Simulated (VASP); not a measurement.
# LiPt2 (Fd-3m) in VASP: a series of runs

The runs below take LiPt2 through single point, with r2SCAN.

Program: VASP 6.6.1. These are calculated values, not measurements. Logs are shortened: lines on timing, memory, paths and dates and some standing lists are left out, and cuts for length are marked.

## (1) The cell of the first run

Symmetry: Fd-3m, No. 227, cubic system. Conventional cell: a = 7.525 Å, b = 7.525 Å, c = 7.525 Å, α = 90.00°, β = 90.00°, γ = 90.00°. Li (site symmetry -43m) has 12 Pt at 3.12 Å and 4 Li at 3.26 Å within 4.1 Å. Pt (site symmetry -3m) has 6 Pt at 2.66 Å and 6 Li at 3.12 Å within 3.5 Å.

## (2) Single point, r2SCAN (volume scaled by 1.06)

The input, POSCAR:

```
LiPt2
1.0
    0.0000000000      3.7622633971      3.7622633971
    3.7622633971      0.0000000000      3.7622633971
    3.7622633971      3.7622633971      0.0000000000
Li Pt
2 4
Direct
    0.5000000000      0.5000000000      0.5000000000
    0.7500000000      0.7500000000      0.7500000000
    0.1250000000      0.1250000000      0.1250000000
    0.6250000000      0.1250000000      0.1250000000
    0.1250000000      0.1250000000      0.6250000000
    0.1250000000      0.6250000000      0.1250000000
```

The input, INCAR.step1:

```
SYSTEM = LiPt2
PREC = Accurate
ENCUT = 520
ISMEAR = 0
SIGMA = 0.1
LREAL = .False.
LASPH = .True.
NELM = 80
NBANDS = 32
GGA = PE
ALGO = Normal
EDIFF = 1E-4
LWAVE = .True.
LCHARG = .False.
```

The input, INCAR.step2:

```
SYSTEM = LiPt2
PREC = Accurate
ENCUT = 520
EDIFF = 1E-6
ISMEAR = 0
SIGMA = 0.1
LREAL = .False.
LASPH = .True.
NELM = 80
ALGO = Normal
ISIF = 2
LWAVE = .False.
LCHARG = .True.
METAGGA = R2SCAN
LMIXTAU = .True.
LELF = .True.
LVHAR = .True.
NBANDS = 32
ISTART = 1
```

The input, KPOINTS:

```
Automatic mesh
0
Gamma
  8 8 8
  0 0 0
```

Potentials or basis: VASP PAW PBE potentials, release 64 (Li_sv, Pt).

On the command line:

```
$ cat potpaw_PBE.64/Li_sv/POTCAR potpaw_PBE.64/Pt/POTCAR > POTCAR
$ cp INCAR.step1 INCAR
$ mpirun -np 1 vasp_std > vasp.out
$ cp INCAR.step2 INCAR
$ mpirun -np 1 vasp_std > vasp.out
```

OUTCAR:

```text
SYSTEM = LiPt2
   PREC = Accurate
   ENCUT = 520
   EDIFF = 1E-6
   ISMEAR = 0
   LREAL = .False.
   LASPH = .True.
   NELM = 80
   ISIF = 2
   METAGGA = R2SCAN
   ISTART = 1

 ion  position               nearest neighbor table
   1  0.500  0.500  0.500-
   2  0.750  0.750  0.750-
   3  0.125  0.125  0.125-   4 2.66   5 2.66   6 2.66   5 2.66   6 2.66   4 2.66
   4  0.625  0.125  0.125-   3 2.66   5 2.66   6 2.66   3 2.66   5 2.66   6 2.66
   5  0.125  0.125  0.625-   3 2.66   3 2.66   4 2.66   6 2.66   6 2.66   4 2.66
   6  0.125  0.625  0.125-   3 2.66   5 2.66   3 2.66   4 2.66   5 2.66   4 2.66

  LATTYP: Found a face centered cubic cell.
 ALAT       =     7.5245267942

  Lattice vectors:

 A1 = (   0.0000000000,   3.7622633971,   3.7622633971)
 A2 = (   3.7622633971,   0.0000000000,   3.7622633971)
 A3 = (   3.7622633971,   3.7622633971,   0.0000000000)

Analysis of symmetry for initial positions (statically):
=====================================================================
 Subroutine PRICEL returns:
 Original cell was already a primitive cell.

 Routine SETGRP: Setting up the symmetry group for a
 face centered cubic supercell.

 Subroutine GETGRP returns: Found 48 space group operations
 (whereof 24 operations were pure point group operations)
 out of a pool of 48 trial point group operations.

The static configuration has the point symmetry T_d .
 The point group associated with its full space group is O_h .

Analysis of symmetry for dynamics (positions and initial velocities):
=====================================================================
 Subroutine PRICEL returns:
 Original cell was already a primitive cell.

 Routine SETGRP: Setting up the symmetry group for a
 face centered cubic supercell.

 Subroutine GETGRP returns: Found 48 space group operations
 (whereof 24 operations were pure point group operations)
 out of a pool of 48 trial point group operations.

The dynamic configuration has the point symmetry T_d .
 The point group associated with its full space group is O_h .

 Subroutine INISYM returns: Found 48 space group operations
 (whereof 24 operations are pure point group operations),
 and found     1 'primitive' translations

----------------------------------------------------------------------------------------

                                     Primitive cell

  volume of cell :     106.5069

  direct lattice vectors                    reciprocal lattice vectors
     0.000000000  3.762263397  3.762263397    -0.132898723  0.132898723  0.132898723
     3.762263397  0.000000000  3.762263397     0.132898723 -0.132898723  0.132898723
     3.762263397  3.762263397  0.000000000     0.132898723  0.132898723 -0.132898723

  length of vectors
     5.320643921  5.320643921  5.320643921     0.230187340  0.230187340  0.230187340

  position of ions in fractional coordinates (direct lattice)
     0.500000000  0.500000000  0.500000000
     0.750000000  0.750000000  0.750000000
     0.125000000  0.125000000  0.125000000
     0.625000000  0.125000000  0.125000000
     0.125000000  0.125000000  0.625000000
     0.125000000  0.625000000  0.125000000

  ion indices of the primitive-cell ions
   primitive index   ion index
                 1           1
                 2           2
                 3           3
                 4           4
                 5           5
                 6           6

----------------------------------------------------------------------------------------

 KPOINTS: Automatic mesh

Automatic generation of k-mesh.
 Grid dimensions read from file:
 generate k-points for:    8    8    8

 Generating k-lattice:

  Cartesian coordinates                     Fractional coordinates (reciprocal lattice)
    -0.016612340  0.016612340  0.016612340     0.125000000  0.000000000  0.000000000
     0.016612340 -0.016612340  0.016612340     0.000000000  0.125000000  0.000000000
     0.016612340  0.016612340 -0.016612340     0.000000000  0.000000000  0.125000000

  Length of vectors
     0.028773418  0.028773418  0.028773418

  Shift w.r.t. Gamma in fractional coordinates (k-lattice)
     0.000000000  0.000000000  0.000000000

 Subroutine IBZKPT returns following result:
 ===========================================

 Found     29 irreducible k-points:

 Following reciprocal coordinates:
            Coordinates               Weight
  0.000000  0.000000  0.000000      1.000000
  0.125000  0.000000  0.000000      8.000000
  0.250000  0.000000  0.000000      8.000000
  0.375000  0.000000  0.000000      8.000000
  0.500000  0.000000  0.000000      4.000000
  0.125000  0.125000  0.000000      6.000000
[... 16 lines left out ...]
  0.500000  0.250000  0.125000     48.000000
 -0.375000  0.250000  0.125000     24.000000
 [... further k-points ...]
   k-points           NKPTS =     29   k-points in BZ     NKDIM =     29   number of bands    NBANDS=     32
   number of dos      NEDOS =    301   number of ions     NIONS =      6
   total plane-waves  NPLWV =  64000
   dimension x,y,z NGX =    40 NGY =   40 NGZ =   40
   dimension x,y,z NGXF=    80 NGYF=   80 NGZF=   80
   ions per type =               2   4
   NGX,Y,Z   is equivalent  to a cutoff of  12.50, 12.50, 12.50 a.u.
   NGXF,Y,Z  is equivalent  to a cutoff of  25.00, 25.00, 25.00 a.u.
 SYSTEM =  LiPt2
   PREC   = accura    normal or accurate (medium, high low for compatibility)
   ISTART =      1    job   : 0-new  1-cont  2-samecut
   ICHARG =      0    charge: 1-file 2-atom 10-const
   ISPIN  =      1    spin polarized calculation?
   LNONCOLLINEAR =      F non collinear calculations
   LSORBIT =      F    spin-orbit coupling
   LASPH  =      T    aspherical Exc in radial PAW
   ENCUT  =  520.0 eV  38.22 Ry    6.18 a.u.   9.89  9.89  9.89*2*pi/ulx,y,z
   NELM   =     80;   NELMIN=  2; NELMDL=  0     # of ELM steps
   EDIFF  = 0.1E-05   stopping-criterion for ELM
   LREAL  =      F    real-space projection
   EDIFFG = 0.1E-04   stopping-criterion for IOM
   NSW    =      0    number of steps for IOM
   IBRION =     -1    ionic relax: 0-MD 1-quasi-New 2-CG
   NFREE  =      0    steps in history (QN), initial steepest desc. (CG)
   ISIF   =      2    stress and relaxation
   ISYM   =      2    0-nonsym 1-usesym 2-fastsym
   POTIM  = 0.5000    time-step for ionic-motion
   TEBEG  =    0.0;   TEEND  =   0.0 temperature during run
   PSTRESS=    0.0 pullay stress
   NELECT =      46.0000    total number of electrons
   NUPDOWN=      -1.0000    fix difference up-down
   EMIN   =  10.00;   EMAX   =-10.00  energy-range for DOS
   EFERMI =   0.00;   METHOD = LEGACY
   ISMEAR =     0;   SIGMA  =   0.10  broadening in eV -4-tet -1-fermi 0-gaus
   EFERMI_NEDOS =   21; number of points for ismear=-14 and -15
   IALGO  =     38    algorithm
   IMIX   =      4    mixing-type and parameters
     AMIX     =   0.40;   BMIX     =  1.00
     AMIX_MAG =   1.60;   BMIX_MAG =  1.00
  volume/ion in A,a.u.               =      17.75       119.79
  Fermi-wavevector in a.u.,A,eV,Ry     =   1.237471  2.338480 20.835059  1.531334
  Thomas-Fermi vector in A             =   2.372036
   LORBIT       =      0    0 simple, 1 ext, 2 COOP (PROOUT), +10 PAW based schemes
   METAGGA = R2SCAN    functional components
   LHFCALC =     F    Hartree Fock is set to
   AEXX    =    0.0000 exact exchange contribution
   IVDW    =     0    specifies the selected vdW correction
   LEPSILON=     F    determine dielectric tensor
   LRPA    =     F    only Hartree local field effects (RPA)
 non-spin polarized calculation
 Gauss-broadening in eV      SIGMA  =   0.10
  energy-cutoff  :      520.00
  volume of cell :      106.51
 maximum number of plane-waves:      2884
   NGX = 19   NGY = 19   NGZ = 19

 number of electron      46.0000013 magnetization

 Free energy of the ion-electron system (eV)
  ---------------------------------------------------
  ext. energy  EPLUGINS =         0.00000000
  ---------------------------------------------------
  free energy    TOTEN  =      -213.48473804 eV

  energy without entropy =     -213.46704729  energy(sigma->0) =     -213.47589266

 E-fermi :   5.3915     XC(G=0): -11.4109

 val. band max:        5.3729882127   @ k =  -0.2500   0.1250   0.0000
 cond. band min:       5.3960931975   @ k =   0.5000   0.3750   0.1250
 fundamental gap:      0.0231049848
 Fermi energy:         5.3915223140

 k-point     1 :       0.0000    0.0000    0.0000
  band No.  band energies     occupation
      1     -42.0009      2.00000
      2     -41.9960      2.00000
      3      -3.3492      2.00000
      4      -0.2442      2.00000
      5      -0.2147      2.00000
      6      -0.2147      2.00000
[... 24 lines left out ...]
     31      12.0431      0.00000
     32      12.0433      0.00000

 k-point     2 :       0.1250    0.0000    0.0000
  band No.  band energies     occupation
      1     -42.0008      2.00000
      2     -41.9961      2.00000
      3      -3.2055      2.00000
      4      -0.1782      2.00000
      5      -0.1393      2.00000
      6      -0.1173      2.00000
[... 24 lines left out ...]
     31      12.2257      0.00000
     32      12.7020      0.00000

 k-point     3 :       0.2500    0.0000    0.0000
  band No.  band energies     occupation
      1     -42.0004      2.00000
      2     -41.9966      2.00000
      3      -2.8222      2.00000
      4      -0.0440      2.00000
      5       0.1262      2.00000
      6       0.1262      2.00000
[... 24 lines left out ...]
     31      12.6943      0.00000
     32      13.2158      0.00000

 k-point     4 :       0.3750    0.0000    0.0000
  band No.  band energies     occupation
      1     -42.0000      2.00000
      2     -41.9970      2.00000
      3      -2.3742      2.00000
      4       0.2627      2.00000
      5       0.3627      2.00000
      6       0.3627      2.00000
[... 24 lines left out ...]
     31      13.5288      0.00000
     32      13.5289      0.00000

 k-point     5 :       0.5000    0.0000    0.0000
  band No.  band energies     occupation
      1     -41.9997      2.00000
      2     -41.9973      2.00000
      3      -2.1664      2.00000
      4       0.4496      2.00000
      5       0.4496      2.00000
      6       0.6009      2.00000
[... 584 lines left out ...]
     31      16.0173      0.00000
     32      16.0174      0.00000

 k-point    22 :       0.3750    0.2500    0.1250
  band No.  band energies     occupation
      1     -42.0001      2.00000
      2     -41.9969      2.00000
      3      -2.4564      2.00000
      4      -0.0577      2.00000
      5       0.3630      2.00000
      6       0.4180      2.00000
[... 24 lines left out ...]
     31      13.3906      0.00000
     32      14.2454      0.00000

 k-point    23 :       0.5000    0.2500    0.1250
  band No.  band energies     occupation
      1     -41.9996      2.00000
      2     -41.9974      2.00000
      3      -1.9734      2.00000
      4       0.1037      2.00000
      5       0.5899      2.00000
      6       0.7414      2.00000
[... 24 lines left out ...]
     31      13.7866      0.00000
     32      14.3014      0.00000

 k-point    24 :      -0.3750    0.2500    0.1250
  band No.  band energies     occupation
      1     -41.9993      2.00000
      2     -41.9976      2.00000
      3      -1.7251      2.00000
      4       0.3032      2.00000
      5       0.7591      2.00000
      6       0.8503      2.00000
[... 24 lines left out ...]
     31      13.2001      0.00000
     32      14.3830      0.00000

 [... further k-points ...]

------------------------ aborting loop because EDIFF is reached ----------------------------------------

  FORCE on cell =-STRESS in cart. coord.  units (eV):
  Direction    XX          YY          ZZ          XY          YZ          ZX
  --------------------------------------------------------------------------------------
  -------------------------------------------------------------------------------------
  Total       -5.0363375     -5.0363375     -5.0363375      0.0000000      0.0000000     -0.0000000
  in kB      -75.7613709    -75.7613709    -75.7613709      0.0000000      0.0000000     -0.0000000
  external PRESSURE =     -75.7613709 kB  Pullay stress =       0.0000000 kB

 VOLUME and BASIS-vectors are now :
 -----------------------------------------------------------------------------
  energy-cutoff  :      520.00
  volume of cell :      106.51
      direct lattice vectors                 reciprocal lattice vectors
     0.000000000  3.762263397  3.762263397    -0.132898723  0.132898723  0.132898723
     3.762263397  0.000000000  3.762263397     0.132898723 -0.132898723  0.132898723
     3.762263397  3.762263397  0.000000000     0.132898723  0.132898723 -0.132898723

 POSITION                                       TOTAL-FORCE (eV/Angst)
 -----------------------------------------------------------------------------------
      3.76226      3.76226      3.76226         0.000000      0.000000      0.000000
      5.64340      5.64340      5.64340        -0.000000     -0.000000     -0.000000
      0.94057      0.94057      0.94057        -0.000000     -0.000000     -0.000000
      0.94057      2.82170      2.82170        -0.000000     -0.000000     -0.000000
      2.82170      2.82170      0.94057        -0.000000     -0.000000     -0.000000
      2.82170      0.94057      2.82170        -0.000000     -0.000000     -0.000000
 -----------------------------------------------------------------------------------
    total drift:                                0.000000     -0.000000      0.000000

  FREE ENERGIE OF THE ION-ELECTRON SYSTEM (eV)
  ---------------------------------------------------
  free  energy   TOTEN  =      -213.4847380410 eV

  energy  without entropy=     -213.4670472882  energy(sigma->0) =     -213.47589266
```

It used 810 s of CPU time on 1 thread of AMD EPYC 7R13 Processor (Zen 3), with other jobs on the host.

What came out:

```
Free energy            : -213.4847 eV
Band gap on the k mesh : zero (band 23 reaches 6.93 eV, above the bottom of band 24 at 4.68 eV)
```

Caveat: the cutoff is under 1.25 times the usual one of these potentials, so pressure, stress and relaxed cells hold a basis-set (Pulay) error; the PAW data sets were made with another functional, which shifts forces and pressure a little; spin-orbit coupling is left out, which moves the levels of the heavy elements.

## (3) Single point, r2SCAN (volume scaled by 1.10)

POSCAR: that of step 2 with these lines changed.

```diff
@@ -2,5 +2,5 @@
 1.0
-    0.0000000000      3.7622633971      3.7622633971
-    3.7622633971      0.0000000000      3.7622633971
-    3.7622633971      3.7622633971      0.0000000000
+    0.0000000000      3.8090043677      3.8090043677
+    3.8090043677      0.0000000000      3.8090043677
+    3.8090043677      3.8090043677      0.0000000000
 Li Pt
```

The input, INCAR.step1:

```
ALGO     = Normal         # electronic algorithm
EDIFF    = 1E-4           # SCF threshold, eV
ENCUT    = 520            # plane-wave cutoff, eV
GGA      = PE             # functional
ISMEAR   = 0              # smearing method
LASPH    = T              # aspherical terms in the spheres
LCHARG   = F              # write CHGCAR
LREAL    = F              # projectors in reciprocal space
LWAVE    = T              # write WAVECAR
NBANDS   = 32             # bands
NELM     = 100            # most SCF steps
PREC     = Accurate       # precision mode
SIGMA    = 0.1            # smearing width, eV
```

The input, INCAR.step2:

```
ALGO     = Normal         # electronic algorithm
EDIFF    = 1E-6           # SCF threshold, eV
ENCUT    = 520            # plane-wave cutoff, eV
ISIF     = 2              # what is computed and relaxed
ISMEAR   = 0              # smearing method
ISTART   = 1            
LASPH    = T              # aspherical terms in the spheres
LCHARG   = T              # write CHGCAR
LELF     = T              # ELF
LMIXTAU  = T            
LREAL    = F              # projectors in reciprocal space
LVHAR    = T            
LWAVE    = F              # write WAVECAR
METAGGA  = R2SCAN         # meta-GGA
NBANDS   = 32             # bands
NELM     = 100            # most SCF steps
PREC     = Accurate       # precision mode
SIGMA    = 0.1            # smearing width, eV
```

The input, KPOINTS:

```
k-points
0
Gamma
  8 8 8
```

Potentials or basis: VASP PAW PBE potentials, release 64 (Li_sv, Pt).

On the command line:

```
$ cat potpaw_PBE.64/Li_sv/POTCAR potpaw_PBE.64/Pt/POTCAR > POTCAR
$ cp INCAR.step1 INCAR
$ mpirun -np 1 vasp_std > vasp.out
$ cp INCAR.step2 INCAR
$ mpirun -np 1 vasp_std > vasp.out
```

Run time: 15 min. Hardware: 1 thread of AMD EPYC 7R13 (Zen 3), shared host; peak memory 0.26 GiB.

It converged, with:

* Free energy: -213.2475 eV
* Band gap on the k mesh: zero (band 23 reaches 6.41 eV, above the bottom of band 24 at 4.29 eV)

Levels at points of the mesh, in eV from the Fermi level:
| k point | band 21 | band 22 | band 23 | band 24 | band 25 | band 26 |
| --- | --- | --- | --- | --- | --- | --- |
| (0.00, 0.00, 0.00) | 1.43 | 1.43 | 1.43 | 1.58 | 2.18 | 2.18 |
| (0.50, 0.00, 0.00) | -0.87 | -0.65 | -0.65 | 1.43 | 2.29 | 3.09 |
| (0.50, 0.50, 0.00) | -0.91 | -0.91 | -0.69 | -0.69 | 2.76 | 2.76 |

Caveat: the cutoff is under 1.25 times the usual one of these potentials, so pressure, stress and relaxed cells hold a basis-set (Pulay) error; the PAW data sets were made with another functional, which shifts forces and pressure a little; spin-orbit coupling is left out, which moves the levels of the heavy elements.
